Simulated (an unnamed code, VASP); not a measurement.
# Cross-check of YSi2Ni2 between VASP and the unnamed code, part 2 of 3

Aim: how closely do two programs agree when they are given the same cell, functional and k mesh? The cell is taken from a series of VASP runs on this material, whose earlier steps may have relaxed, scaled or displaced it; both programs get it as it stands.

VASP 6.6.1 and the unnamed code.

So far: Starting point; VASP: relaxation of cell and atoms, LDA.

## Step 3: unnamed code: relaxation of cell and atoms, LDA

Level of this step: the unnamed code beside VASP: Kohn-Sham DFT, plane waves, LDA (unnamed code).

The unnamed code runs on its default PAW (the set named soft_2) files.

The same cell, functional (in two slightly different forms), mesh and smearing now go to the unnamed code, which takes its cutoff from its data sets.

input.yaml

```yaml
crystal:
  lattice:
    - [-1.9465687412, 1.9465687412, 4.682326701]
    - [1.9465687412, -1.9465687412, 4.682326701]
    - [1.9465687412, 1.9465687412, -4.682326701]
  atoms:
    - { symbol: "Y", position: [0.0, 0.0, 0.0] }
    - { symbol: Ni, position: [0.25, 0.75, 0.5], spin: 1.0 }
    - { symbol: Ni, position: [0.75, 0.25, 0.5], spin: 1.0 }
    - { symbol: Si, position: [0.6277812992, 0.6277812992, 0.0] }
    - { symbol: Si, position: [0.3722187008, 0.3722187008, 0.0] }
hamiltonian:
  xc: lda
  pseudopotentials: { kind: paw }
magnetization:
  spin_polarized: true
kpoints:
  mp_grid: { grid: [10, 10, 10] }
scf:
  occupations: { method: methfessel_paxton, width: 0.15 }
relax:
  f_tol: 0.01
  max_steps: 60
  cell: { stress_tol: 0.05 }
output:
  forces: true
  stress: true
```

On the command line:

```bash
$ dft run input.yaml --threads 4 --pin off --max-ram 9216MiB --backend cpu --events-out ev --progress --plain --runs-dir out
```

Numbers of over 12 decimals in the logs are rounded to 6 here.

What it wrote:

```text
Engine: dft, aarch64-unknown-linux-gnu
Pseudopotentials: kind: paw
Pseudopotential: Y, paw, valence charge 11, recommended cutoff 420 eV (normal), Y.paw
Pseudopotential: Ni, paw, valence charge 18, recommended cutoff 420 eV (normal), Ni.paw
Pseudopotential: Si, paw, valence charge 4, recommended cutoff 420 eV (normal), Si.paw
Functional definition: SPW92
  exchange = slater_x
  correlation = pw_c
Crystal: 5 atoms, lattice volume = 70.968 Å³
Basis set: ecut = 420 eV, 1379 PW (Γ)
Bands: 35, of which v1, the nominal top of the filled ones, is band 28 counted from 1 (27 counted from 0)
Symmetry: 16 space group operations
Space group: I4/mmm (ITA 139), of the structure as read, at distance tolerance 4.1e-5 Å
Magnetic group: BNS 139.531 (UNI 1191), of the structure as read, at distance tolerance 4.1e-5 Å
k-points: 102 of 1000
Non-local potential: Y, projectors of the file, l = 0: 3, l = 1: 2, l = 2: 2, l = 3: 1
Non-local potential: Ni, projectors of the file, l = 0: 3, l = 1: 2, l = 2: 3, l = 3: 1
Non-local potential: Si, projectors of the file, l = 0: 2, l = 1: 2, l = 2: 2
PAW form: soft (Blöchl's): semilocal exchange-correlation on the pseudo side does not see the compensation charge
PAW frozen core: Y, regenerated for the run's functional, and the local potential with it (the file was generated under x = pbe(κ = 0.804, μ = 0.219515), c = pbe(β = 0.066725))
PAW frozen core: Ni, regenerated for the run's functional, and the local potential with it (the file was generated under x = pbe(κ = 0.804, μ = 0.219515), c = pbe(β = 0.066725))
PAW frozen core: Si, regenerated for the run's functional, and the local potential with it (the file was generated under x = pbe(κ = 0.804, μ = 0.219515), c = pbe(β = 0.066725))
PAW one-centre angular grid: Y, 590 points (default); XC on 64 Gauss nodes
PAW one-centre angular grid: Ni, 590 points (default); XC on 64 Gauss nodes
PAW one-centre angular grid: Si, 110 points (default); XC on 64 Gauss nodes
Initial density: superposition of atomic densities (chi_scale 0.1, normalization cell, long waves kept (reshape's long-wave potential 0.00 eV rms))
Starting moments: Σ|m| = 2 μB on 2 of 5 sites
Initial wavefunctions: pseudopotential atomic-orbital guess
Functional: x = slater, c = lda
SCF iter   1: F=—  HF=-16515.847405 eV  |F-HF|=—  |Δ(HF+E_count)|=         —  Δρ=9.50e-2 (↑9.50e-2 ↓8.19e-2)  dr2=1.57e1  dr2_m=1.42e-1  M=1.542 μB ∫|m|=1.742 μB  β_m=0.30  ethr=3.10e-3  ⟨swp⟩=5.5  Hψ=27378  notcnv=0
Mixer restart at iter 1: flushing history
preconditioner: auto → Kerker (q_TF=auto, 2.615 Å⁻¹)  [metal: Δε(μ)=0.006 eV  Ē_g=9.820 eV  σ=0.150 eV  W_gap=0.02  n_scr=22 (ndim 8)  ℏωp=26.8 eV  f_vac=0.000  D(μ)=1.96/eV (n_scr^D=10)]
spin=Collinear: Kerker preconditioning applied to the charge; magnetization (m = ρ↑ − ρ↓) channel mixes plain (no charge-response kernel on spin).
SCF iter   2: F=—  HF=-16510.426550 eV  |F-HF|=—  |Δ(HF+E_count)|=    5.42e0  Δρ=3.91e-2 (↑1.33e-2 ↓3.91e-2)  dr2=6.72e-1  dr2_m=2.16e-1  M=1.299 μB ∫|m|=1.410 μB  β_m=0.27  ethr=3.10e-3  ⟨swp⟩=3.2  Hψ=16550  notcnv=0  defer=372
SCF iter   3: F=—  HF=-16511.490028 eV  |F-HF|=—  |Δ(HF+E_count)|=    1.06e0  Δρ=2.72e-2 (↑1.38e-2 ↓2.72e-2)  dr2=2.06e-1  dr2_m=2.17e-1  M=1.217 μB ∫|m|=1.319 μB  β_m=0.59  ethr=1.22e-3  ⟨swp⟩=2.0  Hψ=12479  notcnv=0  defer=375
SCF iter   4: F=—  HF=-16513.962914 eV  |F-HF|=—  |Δ(HF+E_count)|=         —  Δρ=7.38e-2 (↑2.01e-2 ↓7.38e-2)  dr2=1.90e0  dr2_m=1.40e0  M=0.159 μB ∫|m|=0.253 μB  β_m=0.64  ethr=3.75e-4  ⟨swp⟩=2.0  Hψ=12074  notcnv=0  defer=377
Mixer restart at iter 4: flushing history
SCF iter   5: F=—  HF=-16514.827297 eV  |F-HF|=—  |Δ(HF+E_count)|=   8.64e-1  Δρ=4.62e-2 (↑4.62e-2 ↓1.03e-2)  dr2=8.92e-1  dr2_m=2.78e-1  M=0.098 μB ∫|m|=0.160 μB  β_m=0.64  ethr=3.75e-4  ⟨swp⟩=3.2  Hψ=17234  notcnv=0  defer=379
SCF iter   6: F=—  HF=-16514.697653 eV  |F-HF|=—  |Δ(HF+E_count)|=   1.30e-1  Δρ=4.77e-2 (↑2.21e-2 ↓4.77e-2)  dr2=2.56e0  dr2_m=1.11e-1  M=0.033 μB ∫|m|=0.074 μB  β_m=0.53  ethr=3.75e-4  ⟨swp⟩=2.7  Hψ=16092  notcnv=0  defer=398
SCF iter   7: F=—  HF=-16514.366284 eV  |F-HF|=—  |Δ(HF+E_count)|=   3.31e-1  Δρ=2.41e-3 (↑2.41e-3 ↓1.72e-3)  dr2=1.77e-2  dr2_m=1.34e-4  M=-0.000 μB ∫|m|=0.011 μB  β_m=0.77  ethr=3.75e-4  ⟨swp⟩=2.3  Hψ=15431  notcnv=0  defer=380
SCF iter   8: F=—  HF=-16514.369179 eV  |F-HF|=—  |Δ(HF+E_count)|=   2.89e-3  Δρ=2.97e-3 (↑2.36e-3 ↓2.97e-3)  dr2=1.37e-2  dr2_m=6.62e-5  M=-0.002 μB ∫|m|=0.003 μB  β_m=0.88  ethr=3.22e-5  ⟨swp⟩=2.0  Hψ=10967  notcnv=0  defer=368
SCF iter   9: F=—  HF=-16514.370871 eV  |F-HF|=—  |Δ(HF+E_count)|=   1.69e-3  Δρ=1.19e-3 (↑1.19e-3 ↓9.07e-4)  dr2=1.99e-3  dr2_m=1.37e-5  M=0.000 μB ∫|m|=0.002 μB  β_m=0.86  ethr=2.50e-5  ⟨swp⟩=2.0  Hψ=8194  notcnv=0  defer=370
SCF iter  10: F=—  HF=-16514.370560 eV  |F-HF|=—  |Δ(HF+E_count)|=   3.11e-4  Δρ=6.31e-5 (↑6.31e-5 ↓6.06e-5)  dr2=9.58e-6  dr2_m=4.17e-8  M=-0.000 μB ∫|m|=0.000 μB  β_m=0.93  ethr=3.61e-6  ⟨swp⟩=2.0  Hψ=9333  notcnv=0  defer=371
SCF iter  11: F=—  HF=-16514.370560 eV  |F-HF|=—  |Δ(HF+E_count)|=   6.93e-8  Δρ=2.38e-5 (↑2.38e-5 ↓2.20e-5)  dr2=1.30e-6  dr2_m=7.62e-10  M=0.000 μB ∫|m|=0.000 μB  β_m=0.96  ethr=1.74e-8  ⟨swp⟩=2.0  Hψ=10039  notcnv=0  defer=371
SCF iter  12: F=—  HF=-16514.353951 eV  |F-HF|=—  |Δ(HF+E_count)|=         —  Δρ=2.37e-4 (↑2.36e-4 ↓2.37e-4)  dr2=9.77e-5  dr2_m=2.39e-10  M=0.000 μB ∫|m|=0.000 μB  β_m=0.96  ethr=2.36e-9  ⟨swp⟩=2.3  Hψ=9308  notcnv=0  defer=371
Mixer restart at iter 12: flushing history
iteration 12: the input's own smearing fills from here on; a Gaussian of 0.15 eV has filled iterations ahead of it
SCF iter  13: F=—  HF=-16514.354035 eV  |F-HF|=—  |Δ(HF+E_count)|=   8.41e-5  S|Δr|=    0.00e0  Δρ=6.85e-4 (↑6.85e-4 ↓6.84e-4)  dr2=9.04e-4  dr2_m=4.79e-11  M=0.000 μB ∫|m|=0.000 μB  β_m=0.53  ethr=2.36e-9  ⟨swp⟩=3.1  Hψ=18025  notcnv=0  defer=371  recentre
SCF iter  14: F=—  HF=-16514.353942 eV  |F-HF|=—  |Δ(HF+E_count)|=   9.27e-5  S|Δr|=    0.00e0  Δρ=1.67e-4 (↑1.66e-4 ↓1.67e-4)  dr2=5.78e-5  dr2_m=9.92e-11  M=0.000 μB ∫|m|=0.000 μB  β_m=0.52  ethr=2.36e-9  ⟨swp⟩=3.1  Hψ=15726  notcnv=0  defer=371
SCF iter  15: F=—  HF=-16514.353935 eV  |F-HF|=—  |Δ(HF+E_count)|=   6.75e-6  S|Δr|=    0.00e0  Δρ=1.25e-5 (↑1.24e-5 ↓1.25e-5)  dr2=3.64e-7  dr2_m=2.71e-11  M=0.000 μB ∫|m|=0.000 μB  β_m=0.76  ethr=2.36e-9  ⟨swp⟩=2.2  Hψ=12515  notcnv=0  defer=371
SCF iter  16: F=-16514.353935 eV  HF=-16514.353935 eV  |F-HF|=3.70e-8  |Δ(HF+E_count)|=   4.55e-8  S|Δr|=    0.00e0  Δρ=4.76e-6 (↑4.76e-6 ↓4.64e-6)  dr2=4.35e-8  dr2_m=3.14e-12  M=0.000 μB ∫|m|=0.000 μB  ethr=1.82e-10  ⟨swp⟩=3.0  Hψ=25248  notcnv=0
WARN: the starting moments were not kept: the SCF closed with an absolute magnetisation of 1.6e-6 μB, where they sum to 2 μB in size (2 sites). That is at most 0.1 of that sum. Measured as dr2_m measures the in/out step, that magnetisation stands 2.5e-12 eV from none, at or under the dr2_threshold of 1.0e-7 eV: it is no larger than a step whose dr2_m would equal this threshold. The system may hold no moment; this SCF [...]
SCF 1 converged in 16 iterations: F = -16514.353935 eV  dr2 = 4.35e-8
  greatest PAW one-centre occupation: 1.002 electrons in one spin orbital (limit 2), on the Ni atom at site 2 (counted from 0), in its partial waves of l = 1
relax step   1: F+E_penalty+E_count = -16514.35393524 eV  Δ(F+E_penalty+E_count) = +0.000e0 eV  max|allowed force component| = 2.858e-2 eV/Å  Δτ_max = 0.0000 Å  P = -0.236 GPa  Ω = 70.968 Å³  (16 SCF iters, dr2 threshold 1.00e-7 eV, accepted)
[...]
relax step   2: F+E_penalty+E_count = -16514.35405481 eV  Δ(F+E_penalty+E_count) = -1.196e-4 eV  max|allowed force component| = 1.796e-2 eV/Å  Δτ_max = 0.0002 Å  P = -0.064 GPa  Ω = 70.895 Å³  energy of the carried Pulay correction = +2.959e-5 eV  (7 SCF iters, dr2 threshold 2.01e-7 eV, accepted)
[...]
relax step   3: F+E_penalty+E_count = -16514.35408429 eV  Δ(F+E_penalty+E_count) = -2.947e-5 eV  max|allowed force component| = 4.657e-3 eV/Å  Δτ_max = 0.0006 Å  P = +0.003 GPa  Ω = 70.871 Å³  energy of the carried Pulay correction = +3.925e-5 eV  (5 SCF iters, dr2 threshold 2.02e-8 eV, accepted)
[...]
relax step   4: F+E_penalty+E_count = -16514.35404679 eV  Δ(F+E_penalty+E_count) = +3.749e-5 eV  max|allowed force component| = 4.594e-3 eV/Å  Δτ_max = 0.0000 Å  P = +0.003 GPa  Ω = 70.871 Å³  stress off target by 3.15e-3 GPa  SCF on the basis re-selected at this cell (its energy is not comparable with the rows above)  (5 SCF iters)
basis re-selected at this cell: Δ(F+E_penalty+E_count) = +3.749e-5 eV, ΔP = -0.001 GPa vs the last step (what re-selecting the basis moved, of the pressure what is left beyond the Pulay correction that the steps carried, after the strain that the cell walked since its last selection, with what the two solves' SCF thresholds leave and, on support functions, any second-order correction that the steps lacked; it is no m [...]
SCF converged after 5 iterations
Stability not checked: this state was not tested for a lower state beside it, because cold or Methfessel-Paxton smearing, or corrected tetrahedra, fill the levels in a way that the test cannot read (fill_not_monotonic; see scf.lower_state_search)
Magnetization: 0.0000 μB (27.5000 up, 27.5000 down)
Absolute magnetization: 0.0000 μB (∫|ρ↑−ρ↓|, with the PAW one-centre terms)
Spin contamination: 0.0000 ħ² per cell (⟨S²⟩ above its minimum at these occupations)
Per-site moments (μB) at R_I (Å): [(2.329553239277371e-8, 1.237606), (2.2371043287679492e-7, 0.930844), (2.2371043290094626e-7, 0.930844), (2.4661221943145888e-9, 0.930844), (2.4661221912696645e-9, 0.930844)]
Free energy (F): -16514.354047 eV
Harris-Foulkes:  -16514.354047 eV  (|F-HF|=2.55e-11)
Internal energy: -16514.352845 eV  (E = F + TS)
E sigma→0 (E₀):  -16514.353746 eV
Entropy (-TS):   -0.001202 eV (-0.240 meV/atom)
Fermi energy:    13.910550 eV
--- Per-component energies (eV) ---
  E_band       = -725.684835
  E_kinetic    = 969.080516
  E_local      = -10069.233174  (includes V_loc(G=0)·N_el)
  E_nonlocal   = 1383.650410
  E_hartree    = 4314.515340
  E_xc         = -458.389537
  E_vxc        = -522.099588  (∫ρ·V_xc dr)
  E_paw        = -6824.263362  (= ΣΔE_a)
  E_vpaw       = -1116.115361  (= ΣTr[D̂ρ^β])
  E_aug_tail   = 0.000919  (compensation charges beyond the density's cutoff)
  E_ewald      = -5831.080446
  E_core_change = 1.366488  (= ΣΔE_core)
  E_smearing   = -0.001202  (= −TS)
  E_closure    = 0.000000  (closes the sum)
  Σ components = -16514.354047   (vs F -16514.354047, Δ=0.00e0)
--- Forces (eV/Å), atoms counted from 1 ---
  atom   1  Y      0.00000000     0.00000000    -0.00000000
  atom   2  Ni     0.00000000     0.00000000     0.00000000
  atom   3  Ni    -0.00000000     0.00000000     0.00000000
  atom   4  Si    -0.00000000    -0.00000000     0.00459366
  atom   5  Si     0.00000000     0.00000000    -0.00459366
  max |Σ_I F_I| component: 4.86e-17 eV/Å
--- Stress (GPa, compression-positive) ---
        0.003151       0.000000       0.000000
        0.000000       0.003151       0.000000
        0.000000       0.000000       0.001987
  P = ⅓ Tr σ = 0.0028 GPa (0.028 kbar)
--- Relaxed structure (3 steps of the walk, 3 accepted, 1 SCFs on fresh bases) ---
  F+E_penalty+E_count = -16514.35404679 eV   max|allowed force component| = 4.594e-3 eV/Å   (the final SCF, on the basis selected at the relaxed cell)
  cell:  # Å, volume = 70.8709 Å³
    - [-1.945227, 1.945227, 4.682390]
    - [1.945227, -1.945227, 4.682390]
    - [1.945227, 1.945227, -4.682390]
  atoms:
    - { symbol: Y, position: [0, 0, 0] }
    - { symbol: Ni, position: [0.250000, 0.75, 0.5] }
    - { symbol: Ni, position: [0.75, 0.250000, 0.5] }
    - { symbol: Si, position: [0.627861, 0.627861, 0] }
    - { symbol: Si, position: [0.372139, 0.372139, 0] }
```

It took 54 s on 4 threads of Arm Neoverse V2, shared host; peak memory 0.68 GiB; 2.4 min of CPU time.

## Step 4: Comparison

Known differences besides the potentials themselves: the two LDA forms differ slightly; both relaxations stop at a tolerance, which leaves soft axes loose, and VASP keeps its plane-wave basis; the data sets hold 55 valence electrons in the unnamed code (default PAW (the set named soft_2) files) and 39 in VASP; the cutoff is 420 eV in the unnamed code and 450 eV in VASP; VASP's log shows a relativistic correction to its local exchange, the unnamed code's none; the unnamed code adds a Pulay correction to the stress that steers its cell, VASP none. Total energies have different zeros and are not compared.

The two programs side by side:

```csv
quantity,unnamed code,VASP,difference
volume (Å³),70.87,70.94,-0.10 %
"edge a after relaxation, in the typed setting (Å)",5.431,5.430,+0.02 %
```

The walks stopped with 0.00 GPa left in the unnamed code and -0.03 GPa in VASP; each walk ends within a tolerance, so the volume difference is uncertain by about these residues over the bulk modulus, most in soft cells.

(Continued in part 3 of 3.)

[Lines on the potential files, build, host, timing and source positions are cut from VASP's logs without a mark.]

[Logs are printed without paths, hosts, clocks, repeated set-up lines and the standing remarks that a program may print on its own settings, such as how far it seeks lower states.]

[Hosts, paths, dates, database ids (printed as entryN), source tags and the programs' standing remarks are cut or masked in the printed files.]
